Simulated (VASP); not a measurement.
# Si (P1) in VASP: further runs, part 2 of 2

VASP 6.6.1. Earlier steps stand in the parts before.

## Step 4: Single point, PBE

Contents of INCAR:

```
PREC     = Accurate       # precision mode
ENCUT    = 520            # plane-wave cutoff, eV
EDIFF    = 1E-6           # SCF threshold, eV
ISMEAR   = -1             # smearing method
SIGMA    = 0.24           # smearing width, eV
LREAL    = Auto         
LASPH    = T              # aspherical terms in the spheres
NELM     = 80             # most SCF steps
ALGO     = Normal         # electronic algorithm
ISIF     = 2              # what is computed and relaxed
LWAVE    = F              # write WAVECAR
LCHARG   = T              # write CHGCAR
GGA      = PE             # functional
LELF     = T              # ELF
LVHAR    = T            
NBANDS   = 46             # bands
```

Contents of KPOINTS:

```
Automatic mesh
0
Gamma
  2 2 2
```

Contents of POSCAR:

```
Si
1.0
    0.0000000000      5.3810000000      5.3810000000
    5.3810000000      0.0000000000      5.3810000000
    5.3810000000      5.3810000000      0.0000000000
Si
16
Direct
    0.0138635941      0.0661772905     -0.0553986248
    0.2207024717      0.0264448987      0.1205352165
   -0.0027597101      0.0299107972      0.4816483925
    0.1100353094      0.1695967292      0.6157963204
    0.1097472589      0.3903642446     -0.0522114849
   -0.0130459022      0.7014681286      0.1440996097
   -0.0671157777      0.4799758409      0.6665210927
    0.1796784984      0.6236851886      0.5586043486
    0.6173202007     -0.0912469801     -0.0866753392
    0.6794369076      0.0445549154      0.1276621446
    0.5065229511     -0.0601746887      0.4944248281
    0.6579167441      0.1225701542      0.5397230998
    0.4406058353      0.3868054265      0.0090317785
    0.7183144397      0.5474354209     -0.0137056309
    0.5722356439      0.4672551570      0.3828656384
    0.6114476863      0.5102397324      0.6381713436
```

Started as:

```console
cat potpaw_PBE.64/Si/POTCAR > POTCAR
mpirun -np 1 vasp_std > vasp.out
```

Run time: 95 s. Hardware: 1 thread of Intel Xeon 6975P-C (Granite Rapids), shared host; peak memory 0.45 GiB.

It converged, with:

| Quantity | Value |
| --- | --- |
| Free energy | -77.6311 eV |
| Pressure | 3.4 GPa |
| Largest force | 5.797 eV/Å |
| Band gap on the k mesh | none (metal or under the smearing width) |

Forces on the atoms (eV/Å):
```
Si   1.948  3.592 -2.097
Si  -0.567  0.206  0.149
Si  -1.774  2.047  1.037
Si  -5.368 -1.637  1.454
Si   1.156 -0.331  1.660
Si  -0.754  0.514 -0.436
Si   0.219 -2.124  0.293
Si   0.401  0.598  1.244
Si   1.729 -0.336  0.349
Si  -0.406 -1.192 -1.054
Si   0.436  0.595 -0.550
Si  -0.495  0.265 -3.206
Si   0.637 -0.712  0.316
Si   0.772  0.833 -1.392
Si   1.047 -2.124  0.779
Si   1.019 -0.194  1.453
```

Stress tensor (GPa, compression positive):
```
 2.38  0.38 -1.03
 0.38  2.82 -2.23
-1.03 -2.23  4.96
```

Levels at points of the mesh, in eV from the Fermi level:
```
           k point  band 28  band 29  band 30  band 31  band 32  band 33  band 34  band 35  band 36  band 37
(0.00, 0.00, 0.00)    -0.92    -0.67    -0.57    -0.31    -0.01     0.09     0.24     0.36     0.44     0.64
(0.50, 0.00, 0.00)    -1.64    -1.13    -1.06    -0.30    -0.15     0.15     0.34     1.03     1.21     1.28
(0.00, 0.50, 0.00)    -1.14    -1.11    -0.92    -0.50    -0.20     0.25     0.45     0.60     0.91     1.30
(0.00, 0.00, 0.50)    -1.32    -1.03    -0.89    -0.78    -0.31     0.15     0.49     0.83     1.04     1.33
(0.50, 0.50, 0.50)    -1.51    -1.45    -0.73    -0.44    -0.39     0.12     0.63     0.73     0.88     1.15
(0.50, 0.50, 0.00)    -1.62    -1.24    -0.91    -0.55     0.21     0.37     0.45     1.09     1.14     1.42
(0.00, 0.50, 0.50)    -1.70    -1.44    -0.99    -0.48    -0.36     0.03     0.60     1.06     1.22     1.38
(0.50, 0.00, 0.50)    -1.64    -1.30    -1.16    -0.45    -0.14     0.55     0.82     1.10     1.22     1.47
```

Caveat: the k mesh is coarse (spacing up to 0.51 Å⁻¹), so the values aren't converged; forces of over 1 eV/Å show positions far from the minimum, so gaps and moduli don't describe the material at rest.

## Step 5: Single point, PBE

Contents of INCAR:

```
PREC = Accurate
ENCUT = 520
EDIFF = 1E-6
ISMEAR = -1
SIGMA = 0.24
LREAL = Auto
LASPH = True
NELM = 60
ALGO = Normal
ISIF = 2
LWAVE = False
LCHARG = False
GGA = PE
NBANDS = 46
```

Contents of KPOINTS:

```
regular mesh
0
Gamma
  2 2 2
```

Contents of POSCAR:

```
Si
1.0
    0.0000000000      5.3810000000      5.3810000000
    5.3810000000      0.0000000000      5.3810000000
    5.3810000000      5.3810000000      0.0000000000
Si
16
Direct
   -0.0414514031      0.0967571083     -0.0241683702
    0.2047481881     -0.0218825497      0.1243542093
    0.0306913213     -0.0663352537      0.5303939788
    0.0706745958      0.1532614756      0.6006318528
    0.1591618658      0.3484947036     -0.0184631109
   -0.0072941832      0.6854023416      0.0742891656
   -0.0995539862      0.5051849099      0.6326147556
    0.2121167069      0.5531499721      0.6456792418
    0.6306727374     -0.0636405873     -0.1086879762
    0.5858111875      0.1433841293      0.0971287865
    0.4460044601      0.0119401598      0.4979836462
    0.6907452146      0.1010035309      0.5451217246
    0.3774948894      0.5470544508     -0.0428730719
    0.7291767329      0.5604720312     -0.0105370749
    0.5317970637      0.4578888682      0.3715852072
    0.6056773834      0.5800501765      0.5568574614
```

Started as:

```console
cat potpaw_PBE.64/Si/POTCAR > POTCAR
mpirun -np 1 vasp_std > vasp.out
```

It took 86 s on 1 thread of Intel Xeon 6975P-C (Granite Rapids), shared host; peak memory 0.46 GiB.

The run converged. Its results:

```
Free energy            : -78.3009 eV
Pressure               : 0.1 GPa
Largest force          : 2.957 eV/Å
Band gap on the k mesh : none (metal or under the smearing width)
```

Forces on the atoms (eV/Å):
```
Si  -0.308 -1.442 -0.913
Si   0.211  1.722  0.802
Si  -2.827  0.025 -0.351
Si   1.744  1.293  1.486
Si   1.365  0.809 -0.935
Si   0.170 -0.386 -0.344
Si  -0.130  0.862  0.404
Si  -0.422 -1.982  0.523
Si   2.321  1.246 -1.344
Si   0.183 -0.258 -0.259
Si  -1.689  0.503  0.641
Si  -0.405 -2.374 -1.024
Si  -1.485  0.443  0.284
Si  -0.472  0.211 -0.125
Si   0.163  0.181  0.841
Si   1.581 -0.851  0.313
```

Stress tensor (GPa, compression positive):
```
-2.38  0.20 -0.29
 0.20  0.43  0.51
-0.29  0.51  2.17
```

Levels at points of the mesh, in eV from the Fermi level:
```tsv
k point	band 30	band 31	band 32	band 33	band 34	band 35
(0.00, 0.00, 0.00)	-0.40	-0.30	-0.14	0.27	0.45	0.61
(0.50, 0.00, 0.00)	-0.59	-0.31	-0.15	-0.04	0.64	0.97
(0.00, 0.50, 0.00)	-0.93	-0.55	-0.44	-0.05	0.30	0.98
(0.00, 0.00, 0.50)	-0.92	-0.46	-0.29	-0.17	0.22	0.62
(0.50, 0.50, 0.50)	-0.74	-0.52	-0.29	0.39	0.71	0.88
(0.50, 0.50, 0.00)	-0.90	-0.77	0.23	0.73	0.79	1.01
(0.00, 0.50, 0.50)	-0.99	-0.71	-0.27	0.24	0.86	0.93
(0.50, 0.00, 0.50)	-0.81	-0.63	-0.06	0.06	0.61	1.01
```

Caveat: the k mesh is coarse (spacing up to 0.51 Å⁻¹), so the values aren't converged; forces of over 1 eV/Å show positions far from the minimum, so gaps and moduli don't describe the material at rest.
